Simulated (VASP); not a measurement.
# LiGa (I4_1/amd) in VASP: a series of runs

LiGa is run at these levels: PBEsol; tasks: single point.

Everything below comes from runs of VASP 6.6.1. Logs are shortened: lines on timing, memory, paths and dates and some standing lists are left out, and cuts for length are marked.

## Step 1: The cell of the first run

Symmetry: I4_1/amd, No. 141, tetragonal system. Conventional cell: a = 4.275 Å, b = 4.275 Å, c = 6.169 Å, α = 90.00°, β = 90.00°, γ = 90.00°. Li (site symmetry -4m2) has 4 Li at 2.64 Å and 10 Ga at 2.64 to 3.08 Å within 3.5 Å. Within 3.5 Å of Ga (site symmetry -4m2) lie 4 Ga at 2.64 Å and 10 Li at 2.64 to 3.08 Å.

## Step 2: Single point, PBEsol (equal xx and yy strain of -2 %)

The input, INCAR:

```
PREC = Accurate
ENCUT = 520
EDIFF = 1E-6
ISMEAR = -1
SIGMA = 0.05
LREAL = False
LASPH = True
NELM = 60
ALGO = Normal
ISIF = 2
LWAVE = False
LCHARG = False
GGA = PS
NBANDS = 24
```

The input, KPOINTS:

```
regular mesh
0
Gamma
  12 12 12
```

The input, POSCAR:

```
LiGa
1.0
    0.0000000000      3.0228100000      3.0845000000
    3.0228100000      0.0000000000      3.0845000000
    3.0228100000      3.0228100000      0.0000000000
Li Ga
2 2
Direct
    0.0000000000      0.0000000000      0.0000000000
    0.2500000000      0.2500000000      0.2500000000
    0.5000000000      0.5000000000      0.5000000000
    0.7500000000      0.7500000000      0.7500000000
```

Potentials or basis: VASP PAW PBE potentials, release 64 (Li_sv, Ga_d).

On the command line:

```sh
cat potpaw_PBE.64/Li_sv/POTCAR potpaw_PBE.64/Ga_d/POTCAR > POTCAR
mpirun -np 1 vasp_std > vasp.out
```

OUTCAR:

```text
PREC = Accurate
   ENCUT = 520
   EDIFF = 1E-6
   ISMEAR = -1
   LREAL = False
   LASPH = True
   NELM = 60
   ISIF = 2
   GGA = PS

 ion  position               nearest neighbor table
   1  0.000  0.000  0.000-   4 2.64   4 2.64   4 2.64   4 2.64
   2  0.250  0.250  0.250-   3 2.64   3 2.64   3 2.64   3 2.64
   3  0.500  0.500  0.500-   2 2.64   2 2.64   2 2.64   4 2.64   4 2.64   4 2.64   2 2.64   4 2.64

   4  0.750  0.750  0.750-   3 2.64   3 2.64   1 2.64   3 2.64   1 2.64   1 2.64   3 2.64   1 2.64

  LATTYP: Found a body centered tetragonal cell.
 ALAT       =     4.2748988985
 C/A-ratio  =     1.4430750636

  Lattice vectors:

 A1 = (  -3.0228100000,   0.0000000000,   3.0845000000)
 A2 = (   3.0228100000,   0.0000000000,   3.0845000000)
 A3 = (   0.0000000000,   3.0228100000,  -3.0845000000)

Analysis of symmetry for initial positions (statically):
=====================================================================
 Subroutine PRICEL returns:
 Original cell was already a primitive cell.

 Routine SETGRP: Setting up the symmetry group for a
 body centered tetragonal supercell.

 Subroutine GETGRP returns: Found 16 space group operations
 (whereof  8 operations were pure point group operations)
 out of a pool of 16 trial point group operations.

The static configuration has the point symmetry D_2d.
 The point group associated with its full space group is D_4h.

Analysis of symmetry for dynamics (positions and initial velocities):
=====================================================================
 Subroutine PRICEL returns:
 Original cell was already a primitive cell.

 Routine SETGRP: Setting up the symmetry group for a
 body centered tetragonal supercell.

 Subroutine GETGRP returns: Found 16 space group operations
 (whereof  8 operations were pure point group operations)
 out of a pool of 16 trial point group operations.

The dynamic configuration has the point symmetry D_2d.
 The point group associated with its full space group is D_4h.

 Subroutine INISYM returns: Found 16 space group operations
 (whereof  8 operations are pure point group operations),
 and found     1 'primitive' translations

----------------------------------------------------------------------------------------

                                     Primitive cell

  volume of cell :      56.3685

  direct lattice vectors                    reciprocal lattice vectors
     0.000000000  3.022810000  3.084500000    -0.165409007  0.165409007  0.162100827
     3.022810000  0.000000000  3.084500000     0.165409007 -0.165409007  0.162100827
     3.022810000  3.022810000  0.000000000     0.165409007  0.165409007 -0.162100827

  length of vectors
     4.318740620  4.318740620  4.274898898     0.284599644  0.284599644  0.284599644

  position of ions in fractional coordinates (direct lattice)
     0.000000000  0.000000000  0.000000000
     0.250000000  0.250000000  0.250000000
     0.500000000  0.500000000  0.500000000
     0.750000000  0.750000000  0.750000000

  ion indices of the primitive-cell ions
   primitive index   ion index
                 1           1
                 2           2
                 3           3
                 4           4

----------------------------------------------------------------------------------------

 KPOINTS: regular mesh

Automatic generation of k-mesh.
 Grid dimensions read from file:
 generate k-points for:   12   12   12

 Generating k-lattice:

  Cartesian coordinates                     Fractional coordinates (reciprocal lattice)
    -0.013784084  0.013784084  0.013508402     0.083333333  0.000000000  0.000000000
     0.013784084 -0.013784084  0.013508402     0.000000000  0.083333333  0.000000000
     0.013784084  0.013784084 -0.013508402     0.000000000  0.000000000  0.083333333

  Length of vectors
     0.023716637  0.023716637  0.023716637

  Shift w.r.t. Gamma in fractional coordinates (k-lattice)
     0.000000000  0.000000000  0.000000000

 Subroutine IBZKPT returns following result:
 ===========================================

 Found    163 irreducible k-points:

 Following reciprocal coordinates:
            Coordinates               Weight
  0.000000  0.000000  0.000000      1.000000
  0.083333 -0.000000  0.000000      8.000000
  0.166667 -0.000000  0.000000      8.000000
  0.250000  0.000000  0.000000      8.000000
  0.333333  0.000000  0.000000      8.000000
  0.416667 -0.000000  0.000000      8.000000
[... 16 lines left out ...]
  0.500000  0.166667  0.000000      8.000000
 -0.416667  0.166667  0.000000      8.000000
 [... further k-points ...]
   k-points           NKPTS =    163   k-points in BZ     NKDIM =    163   number of bands    NBANDS=     24
   number of dos      NEDOS =    301   number of ions     NIONS =      4
   total plane-waves  NPLWV =  32768
   dimension x,y,z NGX =    32 NGY =   32 NGZ =   32
   dimension x,y,z NGXF=    64 NGYF=   64 NGZF=   64
   ions per type =               2   2
   NGX,Y,Z   is equivalent  to a cutoff of  12.32, 12.32, 12.44 a.u.
   NGXF,Y,Z  is equivalent  to a cutoff of  24.64, 24.64, 24.89 a.u.
 SYSTEM =  unknown system
   PREC   = accura    normal or accurate (medium, high low for compatibility)
   ISTART =      0    job   : 0-new  1-cont  2-samecut
   ICHARG =      2    charge: 1-file 2-atom 10-const
   ISPIN  =      1    spin polarized calculation?
   LNONCOLLINEAR =      F non collinear calculations
   LSORBIT =      F    spin-orbit coupling
   LASPH  =      T    aspherical Exc in radial PAW
   ENCUT  =  520.0 eV  38.22 Ry    6.18 a.u.   8.03  8.03  7.95*2*pi/ulx,y,z
   NELM   =     60;   NELMIN=  2; NELMDL= -5     # of ELM steps
   EDIFF  = 0.1E-05   stopping-criterion for ELM
   LREAL  =      F    real-space projection
   EDIFFG = 0.1E-04   stopping-criterion for IOM
   NSW    =      0    number of steps for IOM
   IBRION =     -1    ionic relax: 0-MD 1-quasi-New 2-CG
   NFREE  =      0    steps in history (QN), initial steepest desc. (CG)
   ISIF   =      2    stress and relaxation
   ISYM   =      2    0-nonsym 1-usesym 2-fastsym
   POTIM  = 0.5000    time-step for ionic-motion
   TEBEG  =    0.0;   TEEND  =   0.0 temperature during run
   PSTRESS=    0.0 pullay stress
   NELECT =      32.0000    total number of electrons
   NUPDOWN=      -1.0000    fix difference up-down
   EMIN   =  10.00;   EMAX   =-10.00  energy-range for DOS
   EFERMI =   0.00;   METHOD = LEGACY
   ISMEAR =    -1;   SIGMA  =   0.05  broadening in eV -4-tet -1-fermi 0-gaus
   EFERMI_NEDOS =   21; number of points for ismear=-14 and -15
   IALGO  =     38    algorithm
   IMIX   =      4    mixing-type and parameters
     AMIX     =   0.40;   BMIX     =  1.00
     AMIX_MAG =   1.60;   BMIX_MAG =  1.00
  volume/ion in A,a.u.               =      14.09        95.10
  Fermi-wavevector in a.u.,A,eV,Ry     =   1.355541  2.561601 25.000589  1.837491
  Thomas-Fermi vector in A             =   2.482620
   LORBIT       =      0    0 simple, 1 ext, 2 COOP (PROOUT), +10 PAW based schemes
   GGA     = PS    functional components
   LHFCALC =     F    Hartree Fock is set to
   AEXX    =    0.0000 exact exchange contribution
   IVDW    =     0    specifies the selected vdW correction
   LEPSILON=     F    determine dielectric tensor
   LRPA    =     F    only Hartree local field effects (RPA)
 non-spin polarized calculation
  energy-cutoff  :      520.00
  volume of cell :       56.37
 maximum number of plane-waves:      1540
   NGX = 17   NGY = 17   NGZ = 15

 number of electron      31.9999961 magnetization

 Free energy of the ion-electron system (eV)
  ---------------------------------------------------
  ext. energy  EPLUGINS =         0.00000000
  ---------------------------------------------------
  free energy    TOTEN  =       -11.99645256 eV

  energy without entropy =      -11.99114085  energy(sigma->0) =      -11.99379671

 E-fermi :   5.8204     XC(G=0): -10.4263

 val. band max:        5.8098375393   @ k =  -0.4167   0.0000   0.4167
 cond. band min:       5.8338561201   @ k =   0.5000   0.0000   0.0000
 fundamental gap:      0.0240185808
 Fermi energy:         5.8204002239

 k-point     1 :       0.0000    0.0000    0.0000
  band No.  band energies     occupation
      1     -40.9008      2.00000
      2     -40.8358      2.00000
      3      -9.8753      2.00000
      4      -9.8753      2.00000
      5      -9.8669      2.00000
      6      -9.8507      2.00000
[... 16 lines left out ...]
     23      10.2108      0.00000
     24      11.4138      0.00000

 k-point     2 :       0.0833   -0.0000    0.0000
  band No.  band energies     occupation
      1     -40.9000      2.00000
      2     -40.8366      2.00000
      3      -9.8828      2.00000
      4      -9.8798      2.00000
      5      -9.8705      2.00000
      6      -9.8388      2.00000
[... 16 lines left out ...]
     23      10.2342      0.00000
     24      11.6244      0.00000

 k-point     3 :       0.1667   -0.0000    0.0000
  band No.  band energies     occupation
      1     -40.8975      2.00000
      2     -40.8390      2.00000
      3      -9.8935      2.00000
      4      -9.8893      2.00000
      5      -9.8681      2.00000
      6      -9.8220      2.00000
[... 16 lines left out ...]
     23      10.4600      0.00000
     24      12.4125      0.00000

 k-point     4 :       0.2500    0.0000    0.0000
  band No.  band energies     occupation
      1     -40.8939      2.00000
      2     -40.8426      2.00000
      3      -9.9003      2.00000
      4      -9.8946      2.00000
      5      -9.8643      2.00000
      6      -9.8094      2.00000
[... 16 lines left out ...]
     23      11.2703      0.00000
     24      13.9369      0.00000

 k-point     5 :       0.3333    0.0000    0.0000
  band No.  band energies     occupation
      1     -40.8896      2.00000
      2     -40.8468      2.00000
      3      -9.9027      2.00000
      4      -9.8954      2.00000
      5      -9.8610      2.00000
      6      -9.8038      2.00000
[... 451 lines left out ...]
 k-point    22 :       0.4167    0.1667    0.0000
  band No.  band energies     occupation
      1     -40.8854      2.00000
      2     -40.8510      2.00000
      3      -9.9191      2.00000
      4      -9.9008      2.00000
      5      -9.8601      2.00000
      6      -9.7883      2.00000
[... 16 lines left out ...]
     23      13.6034      0.00000
     24      15.4189      0.00000

 k-point    23 :       0.5000    0.1667    0.0000
  band No.  band energies     occupation
      1     -40.8821      2.00000
      2     -40.8542      2.00000
      3      -9.9202      2.00000
      4      -9.9062      2.00000
      5      -9.8482      2.00000
      6      -9.7788      2.00000
[... 16 lines left out ...]
     23      14.2446      0.00000
     24      14.8954      0.00000

 k-point    24 :      -0.4167    0.1667    0.0000
  band No.  band energies     occupation
      1     -40.8816      2.00000
      2     -40.8546      2.00000
      3      -9.9173      2.00000
      4      -9.9118      2.00000
      5      -9.8391      2.00000
      6      -9.7791      2.00000
[... 16 lines left out ...]
     23      13.4329      0.00000
     24      16.2797      0.00000

 [... further k-points ...]
[... 5 lines left out ...]
  --------------------------------------------------------------------------------------
  -------------------------------------------------------------------------------------
  Total        0.7045061      0.7045061      0.4319606      0.0000000      0.0000000      0.0000000
  in kB       20.0243703     20.0243703     12.2777339      0.0000000      0.0000000      0.0000000
  external PRESSURE =      17.4421582 kB  Pullay stress =       0.0000000 kB

 VOLUME and BASIS-vectors are now :
 -----------------------------------------------------------------------------
  energy-cutoff  :      520.00
  volume of cell :       56.37
      direct lattice vectors                 reciprocal lattice vectors
     0.000000000  3.022810000  3.084500000    -0.165409007  0.165409007  0.162100827
     3.022810000  0.000000000  3.084500000     0.165409007 -0.165409007  0.162100827
     3.022810000  3.022810000  0.000000000     0.165409007  0.165409007 -0.162100827

 POSITION                                       TOTAL-FORCE (eV/Angst)
 -----------------------------------------------------------------------------------
      0.00000      0.00000      0.00000         0.000000      0.000000      0.000000
      1.51141      1.51141      1.54225         0.000000      0.000000      0.000000
      3.02281      3.02281      3.08450         0.000000      0.000000     -0.000000
      4.53422      4.53422      4.62675        -0.000000     -0.000000      0.000000
 -----------------------------------------------------------------------------------
    total drift:                               -0.000000     -0.000000      0.000000

  FREE ENERGIE OF THE ION-ELECTRON SYSTEM (eV)
  ---------------------------------------------------
  free  energy   TOTEN  =       -11.9964525628 eV

  energy  without entropy=      -11.9911408537  energy(sigma->0) =      -11.99379671
```

Run time: 95 s. Hardware: 1 thread of AMD EPYC 9R45 (Zen 5), shared host; peak memory 0.28 GiB.

What came out:

```yaml
Free_energy: -11.9965 eV
Band_gap_on_the_k_mesh: zero (bands 16 and 17 overlap by 0.49 eV)
```

Caveat: the cell differs from its parent crystal (equal xx and yy strain of -2 %); the cutoff is under 1.25 times the usual one of these potentials, so pressure, stress and relaxed cells hold a basis-set (Pulay) error; the PAW data sets were made with another functional, which shifts forces and pressure a little.

## Step 3: Single point, PBEsol (equal xx and yy strain of -1 %)

The input, INCAR:

```
ALGO = Normal ; EDIFF = 1E-6
ENCUT = 520 ; GGA = PS
ISIF = 2 ; ISMEAR = -1
LASPH = True ; LCHARG = False
LREAL = False ; LWAVE = False
NBANDS = 24 ; NELM = 60
PREC = Accurate ; SIGMA = 0.05
```

The input, KPOINTS:

```
k-points
0
Gamma
  12 12 12
```

The input, POSCAR:

```
LiGa
1.0
    0.0000000000      3.0536550000      3.0845000000
    3.0536550000      0.0000000000      3.0845000000
    3.0536550000      3.0536550000      0.0000000000
Li Ga
2 2
Direct
    0.0000000000      0.0000000000      0.0000000000
    0.2500000000      0.2500000000      0.2500000000
    0.5000000000      0.5000000000      0.5000000000
    0.7500000000      0.7500000000      0.7500000000
```

Potentials or basis: VASP PAW PBE potentials, release 64 (Li_sv, Ga_d).

On the command line:

```sh
cat potpaw_PBE.64/Li_sv/POTCAR potpaw_PBE.64/Ga_d/POTCAR > POTCAR
mpirun -np 1 vasp_std > vasp.out
```

Wall time 87 s (1 thread of AMD EPYC 9R45 (Zen 5), shared host); peak memory 0.28 GiB.

It converged, with:

```
Free energy            : -12.0071 eV
Band gap on the k mesh : zero (bands 16 and 17 overlap by 0.48 eV)
```

Levels at points of the mesh, in eV from the Fermi level:
| k point | band 13 | band 14 | band 15 | band 16 | band 17 | band 18 | band 19 | band 20 |
| --- | --- | --- | --- | --- | --- | --- | --- | --- |
| (0.00, 0.00, 0.00) | -10.71 | 0.43 | 0.44 | 0.44 | 0.73 | 0.94 | 0.94 | 0.99 |
| (0.50, 0.00, 0.00) | -9.00 | -6.48 | -1.16 | -1.08 | -0.03 | 0.81 | 0.87 | 5.04 |
| (0.50, 0.50, 0.00) | -7.44 | -7.44 | -3.40 | -3.40 | 0.04 | 0.04 | 7.62 | 7.62 |
| (0.50, 0.00, 0.50) | -7.39 | -7.39 | -3.46 | -3.46 | -0.04 | -0.04 | 7.52 | 7.52 |

Caveat: the cell differs from its parent crystal (equal xx and yy strain of -1 %); the cutoff is under 1.25 times the usual one of these potentials, so pressure, stress and relaxed cells hold a basis-set (Pulay) error; the PAW data sets were made with another functional, which shifts forces and pressure a little.

## Step 4: Single point, PBEsol (equal xx and yy strain of +1 %)

The input, INCAR:

```
ALGO = Normal
EDIFF = 1E-6
ENCUT = 520
GGA = PS
ISIF = 2
ISMEAR = -1
LASPH = T
LCHARG = F
LREAL = F
LWAVE = F
NBANDS = 24
NELM = 100
PREC = Accurate
SIGMA = 0.05
```

KPOINTS is that of step 3.

The input, POSCAR:

```
LiGa
1.0
    0.0000000000      3.1153450000      3.0845000000
    3.1153450000      0.0000000000      3.0845000000
    3.1153450000      3.1153450000      0.0000000000
Li Ga
2 2
Direct
    0.0000000000      0.0000000000      0.0000000000
    0.2500000000      0.2500000000      0.2500000000
    0.5000000000      0.5000000000      0.5000000000
    0.7500000000      0.7500000000      0.7500000000
```

On the command line:

```sh
cat potpaw_PBE.64/Li_sv/POTCAR potpaw_PBE.64/Ga_d/POTCAR > POTCAR
mpirun -np 1 vasp_std > vasp.out
```

Run time: 2.3 min. Hardware: 1 thread of AMD EPYC 9R45 (Zen 5), shared host; peak memory 0.3 GiB.

Results (log left out):

| Item | Value |
| --- | --- |
| Free energy | -12.0044 eV |
| Band gap on the k mesh | zero (bands 16 and 17 overlap by 0.60 eV) |

Levels at points of the mesh, in eV from the Fermi level:
```csv
k point,band 14,band 15,band 16,band 17,band 18,band 19
"(0.00, 0.00, 0.00)",0.47,0.47,0.47,0.48,0.97,1.03
"(0.50, 0.00, 0.00)",-6.30,-1.06,-0.99,-0.13,0.87,0.95
"(0.50, 0.50, 0.00)",-7.20,-3.30,-3.30,-0.08,-0.08,7.37
"(0.50, 0.00, 0.50)",-7.24,-3.24,-3.24,0.00,0.00,7.38
```

Caveat: the cell differs from its parent crystal (equal xx and yy strain of +1 %); the cutoff is under 1.25 times the usual one of these potentials, so pressure, stress and relaxed cells hold a basis-set (Pulay) error; the PAW data sets were made with another functional, which shifts forces and pressure a little.

## Step 5: Summary

| cell | gap on the mesh (eV) |
| --- | --- |
| a = 4.319, b = 4.319, c = 4.275 Å, angles 60.3, 60.3, 59.3°, 4 atoms | none |
| a = 4.340, b = 4.340, c = 4.319 Å, angles 60.2, 60.2, 59.7°, 4 atoms | none |
| a = 4.384, b = 4.384, c = 4.406 Å, angles 59.8, 59.8, 60.3°, 4 atoms | none |

Alike in all rows: task single point; level PBEsol; potentials or basis VASP PAW PBE potentials, release 64 (Li_sv, Ga_d); no spin polarisation; k mesh 12 × 12 × 12; cutoff (eV) 520; smearing fermi-dirac 0.05 eV.

Caveats: the cutoff is under 1.25 times the usual one of these potentials, so pressure, stress and relaxed cells hold a basis-set (Pulay) error; the PAW data sets were made with another functional, which shifts forces and pressure a little.

Total energies depend on the potentials used, so only differences within one code and one set of settings carry meaning.

The gap in the log of VASP goes by the Fermi energy; the results here count the filled bands.